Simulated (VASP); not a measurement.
# NbRh (P4/mmm) in VASP: single point with r2SCAN

Aim: the single point of NbRh with r2SCAN.

All numbers are computed with VASP 6.6.1; they aren't measurements. Logs are shortened: lines on timing, memory, paths and dates and some standing lists are left out, and cuts for length are marked.

### Step 1. The cell of the first run

The structure is tetragonal, space group P4/mmm (No. 123). Conventional cell: a = 2.922 Å, b = 2.922 Å, c = 3.603 Å, α = 90.00°, β = 90.00°, γ = 90.00°. Within 3.7 Å of Nb (site symmetry 4/mmm) lie 8 Rh at 2.74 Å and 6 Nb at 2.92 to 3.60 Å. Rh (site symmetry 4/mmm) has 8 Nb at 2.74 Å and 6 Rh at 2.92 to 3.60 Å within 3.7 Å.

### Step 2. Single point, r2SCAN

Input file POSCAR:

```
NbRh
1.0
    2.9220981399      0.0000000000      0.0000000000
    0.0000000000      2.9220981399      0.0000000000
    0.0000000000      0.0000000000      3.6030436558
Nb Rh
1 1
Direct
    0.0000000000      0.0000000000      0.0000000000
    0.5000000000      0.5000000000      0.5000000000
```

Input file INCAR.step1:

```
  PREC = Accurate
  ENCUT = 520
  ISMEAR = 0
  SIGMA = 0.15
  LREAL = F
  LASPH = T
  NELM = 100
  NBANDS = 21
  GGA = PE
  ALGO = Normal
  EDIFF = 1E-4
  LWAVE = T
  LCHARG = F
```

Input file INCAR.step2:

```
  PREC = Accurate
  ENCUT = 520
  EDIFF = 1E-7
  ISMEAR = 0
  SIGMA = 0.15
  LREAL = F
  LASPH = T
  NELM = 100
  ALGO = Normal
  ISIF = 2
  LWAVE = F
  LCHARG = T
  METAGGA = R2SCAN
  LMIXTAU = T
  LELF = T
  LVHAR = T
  NBANDS = 21
  ISTART = 1
```

Input file KPOINTS:

```
Automatic mesh
0
Gamma
  18 18 14
```

Potentials or basis: VASP PAW PBE potentials, release 64 (Nb_sv, Rh_pv).

The run is started by

```bash
$ cat potpaw_PBE.64/Nb_sv/POTCAR potpaw_PBE.64/Rh_pv/POTCAR > POTCAR
$ cp INCAR.step1 INCAR
$ mpirun -np 1 vasp_std > vasp.out
$ cp INCAR.step2 INCAR
$ mpirun -np 1 vasp_std > vasp.out
```

OUTCAR:

```text
PREC = Accurate
   ENCUT = 520
   EDIFF = 1E-7
   ISMEAR = 0
   LREAL = F
   LASPH = T
   NELM = 100
   ISIF = 2
   METAGGA = R2SCAN
   ISTART = 1

 ion  position               nearest neighbor table
   1  0.000  0.000  0.000-   2 2.74   2 2.74   2 2.74   2 2.74   2 2.74   2 2.74   2 2.74   2 2.74

   2  0.500  0.500  0.500-   1 2.74   1 2.74   1 2.74   1 2.74   1 2.74   1 2.74   1 2.74   1 2.74

  LATTYP: Found a simple tetragonal cell.
 ALAT       =     2.9220981399
 C/A-ratio  =     1.2330330753

  Lattice vectors:

 A1 = (   2.9220981399,   0.0000000000,   0.0000000000)
 A2 = (   0.0000000000,   2.9220981399,   0.0000000000)
 A3 = (   0.0000000000,   0.0000000000,   3.6030436558)

Analysis of symmetry for initial positions (statically):
=====================================================================
 Subroutine PRICEL returns:
 Original cell was already a primitive cell.

 Routine SETGRP: Setting up the symmetry group for a
 simple tetragonal supercell.

 Subroutine GETGRP returns: Found 16 space group operations
 (whereof 16 operations were pure point group operations)
 out of a pool of 16 trial point group operations.

The static configuration has the point symmetry D_4h.

Analysis of symmetry for dynamics (positions and initial velocities):
=====================================================================
 Subroutine PRICEL returns:
 Original cell was already a primitive cell.

 Routine SETGRP: Setting up the symmetry group for a
 simple tetragonal supercell.

 Subroutine GETGRP returns: Found 16 space group operations
 (whereof 16 operations were pure point group operations)
 out of a pool of 16 trial point group operations.

The dynamic configuration has the point symmetry D_4h.

 Subroutine INISYM returns: Found 16 space group operations
 (whereof 16 operations are pure point group operations),
 and found     1 'primitive' translations

----------------------------------------------------------------------------------------

                                     Primitive cell

  volume of cell :      30.7652

  direct lattice vectors                    reciprocal lattice vectors
     2.922098140  0.000000000  0.000000000     0.342219854  0.000000000  0.000000000
     0.000000000  2.922098140  0.000000000     0.000000000  0.342219854  0.000000000
     0.000000000  0.000000000  3.603043656     0.000000000  0.000000000  0.277543126

  length of vectors
     2.922098140  2.922098140  3.603043656     0.342219854  0.342219854  0.277543126

  position of ions in fractional coordinates (direct lattice)
     0.000000000  0.000000000  0.000000000
     0.500000000  0.500000000  0.500000000

  ion indices of the primitive-cell ions
   primitive index   ion index
                 1           1
                 2           2

----------------------------------------------------------------------------------------

 KPOINTS: Automatic mesh

Automatic generation of k-mesh.
 Grid dimensions read from file:
 generate k-points for:   18   18   14

 Generating k-lattice:

  Cartesian coordinates                     Fractional coordinates (reciprocal lattice)
     0.019012214  0.000000000  0.000000000     0.055555556  0.000000000  0.000000000
     0.000000000  0.019012214  0.000000000     0.000000000  0.055555556  0.000000000
     0.000000000  0.000000000  0.019824509     0.000000000  0.000000000  0.071428571

  Length of vectors
     0.019012214  0.019012214  0.019824509

  Shift w.r.t. Gamma in fractional coordinates (k-lattice)
     0.000000000  0.000000000  0.000000000

 Subroutine IBZKPT returns following result:
 ===========================================

 Found    440 irreducible k-points:

 Following reciprocal coordinates:
            Coordinates               Weight
  0.000000  0.000000  0.000000      1.000000
  0.055556  0.000000  0.000000      4.000000
  0.111111  0.000000  0.000000      4.000000
  0.166667  0.000000  0.000000      4.000000
  0.222222  0.000000  0.000000      4.000000
  0.277778  0.000000  0.000000      4.000000
[... 16 lines left out ...]
  0.277778  0.111111  0.000000      8.000000
  0.333333  0.111111  0.000000      8.000000
 [... further k-points ...]
   k-points           NKPTS =    440   k-points in BZ     NKDIM =    440   number of bands    NBANDS=     21
   number of dos      NEDOS =    301   number of ions     NIONS =      2
   total plane-waves  NPLWV =  16128
   dimension x,y,z NGX =    24 NGY =   24 NGZ =   28
   dimension x,y,z NGXF=    48 NGYF=   48 NGZF=   56
   ions per type =               1   1
   NGX,Y,Z   is equivalent  to a cutoff of  13.65, 13.65, 12.92 a.u.
   NGXF,Y,Z  is equivalent  to a cutoff of  27.31, 27.31, 25.84 a.u.
 SYSTEM =  unknown system
   PREC   = accura    normal or accurate (medium, high low for compatibility)
   ISTART =      1    job   : 0-new  1-cont  2-samecut
   ICHARG =      0    charge: 1-file 2-atom 10-const
   ISPIN  =      1    spin polarized calculation?
   LNONCOLLINEAR =      F non collinear calculations
   LSORBIT =      F    spin-orbit coupling
   LASPH  =      T    aspherical Exc in radial PAW
   ENCUT  =  520.0 eV  38.22 Ry    6.18 a.u.   5.43  5.43  6.70*2*pi/ulx,y,z
   NELM   =    100;   NELMIN=  2; NELMDL=  0     # of ELM steps
   EDIFF  = 0.1E-06   stopping-criterion for ELM
   LREAL  =      F    real-space projection
   EDIFFG = 0.1E-05   stopping-criterion for IOM
   NSW    =      0    number of steps for IOM
   IBRION =     -1    ionic relax: 0-MD 1-quasi-New 2-CG
   NFREE  =      0    steps in history (QN), initial steepest desc. (CG)
   ISIF   =      2    stress and relaxation
   ISYM   =      2    0-nonsym 1-usesym 2-fastsym
   POTIM  = 0.5000    time-step for ionic-motion
   TEBEG  =    0.0;   TEEND  =   0.0 temperature during run
   PSTRESS=    0.0 pullay stress
   NELECT =      28.0000    total number of electrons
   NUPDOWN=      -1.0000    fix difference up-down
   EMIN   =  10.00;   EMAX   =-10.00  energy-range for DOS
   EFERMI =   0.00;   METHOD = LEGACY
   ISMEAR =     0;   SIGMA  =   0.15  broadening in eV -4-tet -1-fermi 0-gaus
   EFERMI_NEDOS =   21; number of points for ismear=-14 and -15
   IALGO  =     38    algorithm
   IMIX   =      4    mixing-type and parameters
     AMIX     =   0.40;   BMIX     =  1.00
     AMIX_MAG =   1.60;   BMIX_MAG =  1.00
  volume/ion in A,a.u.               =      15.38       103.81
  Fermi-wavevector in a.u.,A,eV,Ry     =   1.586504  2.998058 34.245789  2.516995
  Thomas-Fermi vector in A             =   2.685805
   LORBIT       =      0    0 simple, 1 ext, 2 COOP (PROOUT), +10 PAW based schemes
   METAGGA = R2SCAN    functional components
   LHFCALC =     F    Hartree Fock is set to
   AEXX    =    0.0000 exact exchange contribution
   IVDW    =     0    specifies the selected vdW correction
   LEPSILON=     F    determine dielectric tensor
   LRPA    =     F    only Hartree local field effects (RPA)
 non-spin polarized calculation
 Gauss-broadening in eV      SIGMA  =   0.15
  energy-cutoff  :      520.00
  volume of cell :       30.77
 maximum number of plane-waves:       846
 NGX is ok and might be reduce to    24
   NGX = 11   NGY = 11   NGZ = 13

 number of electron      28.0000006 magnetization

 Free energy of the ion-electron system (eV)
  ---------------------------------------------------
  ext. energy  EPLUGINS =         0.00000000
  ---------------------------------------------------
  free energy    TOTEN  =       -49.78808781 eV

  energy without entropy =      -49.76735733  energy(sigma->0) =      -49.77772257

 E-fermi :  12.3216     XC(G=0): -14.5433

 val. band max:       12.3167760624   @ k =   0.3333   0.1111   0.0714
 cond. band min:      12.3217824173   @ k =   0.2778   0.1111   0.5000
 fundamental gap:      0.0050063549
 Fermi energy:        12.3215763231

 k-point     1 :       0.0000    0.0000    0.0000
  band No.  band energies     occupation
      1     -44.6273      2.00000
      2     -35.8465      2.00000
      3     -35.7230      2.00000
      4     -35.7230      2.00000
      5     -19.9626      2.00000
      6     -19.5310      2.00000
[... 13 lines left out ...]
     20      23.8297      0.00000
     21      23.8297      0.00000

 k-point     2 :       0.0556    0.0000    0.0000
  band No.  band energies     occupation
      1     -44.6248      2.00000
      2     -35.8458      2.00000
      3     -35.7283      2.00000
      4     -35.7224      2.00000
      5     -19.9611      2.00000
      6     -19.5582      2.00000
[... 13 lines left out ...]
     20      23.5396      0.00000
     21      24.0660      0.00000

 k-point     3 :       0.1111    0.0000    0.0000
  band No.  band energies     occupation
      1     -44.6174      2.00000
      2     -35.8436      2.00000
      3     -35.7437      2.00000
      4     -35.7208      2.00000
      5     -19.9566      2.00000
      6     -19.6358      2.00000
[... 13 lines left out ...]
     20      22.7924      0.00000
     21      24.7172      0.00000

 k-point     4 :       0.1667    0.0000    0.0000
  band No.  band energies     occupation
      1     -44.6061      2.00000
      2     -35.8402      2.00000
      3     -35.7673      2.00000
      4     -35.7184      2.00000
      5     -19.9498      2.00000
      6     -19.7534      2.00000
[... 13 lines left out ...]
     20      21.8182      0.00000
     21      25.6674      0.00000

 k-point     5 :       0.2222    0.0000    0.0000
  band No.  band energies     occupation
      1     -44.5922      2.00000
      2     -35.8361      2.00000
      3     -35.7960      2.00000
      4     -35.7155      2.00000
      5     -19.9414      2.00000
      6     -19.8951      2.00000
[... 13 lines left out ...]
     20      22.2949      0.00000
     21      26.8173      0.00000

 k-point     6 :       0.2778    0.0000    0.0000
  band No.  band energies     occupation
      1     -44.5774      2.00000
      2     -35.8317      2.00000
      3     -35.8265      2.00000
      4     -35.7124      2.00000
      5     -20.0431      2.00000
      6     -19.9325      2.00000
[... 13 lines left out ...]
     20      23.6200      0.00000
     21      27.0928      0.00000

 k-point     7 :       0.3333    0.0000    0.0000
  band No.  band energies     occupation
      1     -44.5634      2.00000
      2     -35.8549      2.00000
      3     -35.8276      2.00000
      4     -35.7094      2.00000
      5     -20.1797      2.00000
      6     -19.9241      2.00000
[... 13 lines left out ...]
     20      24.9570      0.00000
     21      26.6705      0.00000
[... 291 lines left out ...]
      1     -44.6074      2.00000
      2     -35.8407      2.00000
      3     -35.7430      2.00000
      4     -35.7406      2.00000
      5     -19.9499      2.00000
      6     -19.6364      2.00000
[... 13 lines left out ...]
     20      23.4435      0.00000
     21      23.7669      0.00000

 k-point    21 :       0.1667    0.1111    0.0000
  band No.  band energies     occupation
      1     -44.5960      2.00000
      2     -35.8374      2.00000
      3     -35.7656      2.00000
      4     -35.7395      2.00000
      5     -19.9423      2.00000
      6     -19.7446      2.00000
[... 13 lines left out ...]
     20      22.5319      0.00000
     21      24.4817      0.00000

 k-point    22 :       0.2222    0.1111    0.0000
  band No.  band energies     occupation
      1     -44.5820      2.00000
      2     -35.8334      2.00000
      3     -35.7946      2.00000
      4     -35.7368      2.00000
      5     -19.9330      2.00000
      6     -19.8842      2.00000
[... 13 lines left out ...]
     20      22.6712      0.00000
     21      25.4263      0.00000

 k-point    23 :       0.2778    0.1111    0.0000
  band No.  band energies     occupation
      1     -44.5670      2.00000
      2     -35.8291      2.00000
      3     -35.8253      2.00000
      4     -35.7340      2.00000
      5     -20.0303      2.00000
      6     -19.9230      2.00000
[... 13 lines left out ...]
     20      23.8498      0.00000
     21      26.3129      0.00000

 k-point    24 :       0.3333    0.1111    0.0000
  band No.  band energies     occupation
      1     -44.5529      2.00000
      2     -35.8540      2.00000
      3     -35.8251      2.00000
      4     -35.7313      2.00000
      5     -20.1652      2.00000
      6     -19.9136      2.00000
[... 13 lines left out ...]
     20      25.0831      0.00000
     21      26.5870      0.00000

 [... further k-points ...]

------------------------ aborting loop because EDIFF is reached ----------------------------------------

  FORCE on cell =-STRESS in cart. coord.  units (eV):
  Direction    XX          YY          ZZ          XY          YZ          ZX
  --------------------------------------------------------------------------------------
  -------------------------------------------------------------------------------------
  Total        0.0682732      0.0682732      3.2832923      0.0000000      0.0000000      0.0000000
  in kB        3.5555100      3.5555100    170.9861802      0.0000000      0.0000000      0.0000000
  external PRESSURE =      59.3657334 kB  Pullay stress =       0.0000000 kB

 VOLUME and BASIS-vectors are now :
 -----------------------------------------------------------------------------
  energy-cutoff  :      520.00
  volume of cell :       30.77
      direct lattice vectors                 reciprocal lattice vectors
     2.922098140  0.000000000  0.000000000     0.342219854  0.000000000  0.000000000
     0.000000000  2.922098140  0.000000000     0.000000000  0.342219854  0.000000000
     0.000000000  0.000000000  3.603043656     0.000000000  0.000000000  0.277543126

 POSITION                                       TOTAL-FORCE (eV/Angst)
 -----------------------------------------------------------------------------------
      0.00000      0.00000      0.00000         0.000000      0.000000      0.000000
      1.46105      1.46105      1.80152         0.000000      0.000000      0.000000
 -----------------------------------------------------------------------------------
    total drift:                                0.000000      0.000000     -0.000000

  FREE ENERGIE OF THE ION-ELECTRON SYSTEM (eV)
  ---------------------------------------------------
  free  energy   TOTEN  =       -49.7880878130 eV

  energy  without entropy=      -49.7673573317  energy(sigma->0) =      -49.77772257
```

It took 9.7 min on 1 thread of AMD EPYC 9R45 (Zen 5), shared host; peak memory 0.35 GiB.

Results:

- Free energy: -49.7881 eV
- Pressure: 5.9 GPa
- Band gap on the k mesh: zero (bands 14 and 15 overlap by 4.18 eV)

Caveat: the stress differs along the axes, from 0 to 17 GPa; the PAW data sets were made with another functional, which shifts forces and pressure a little.
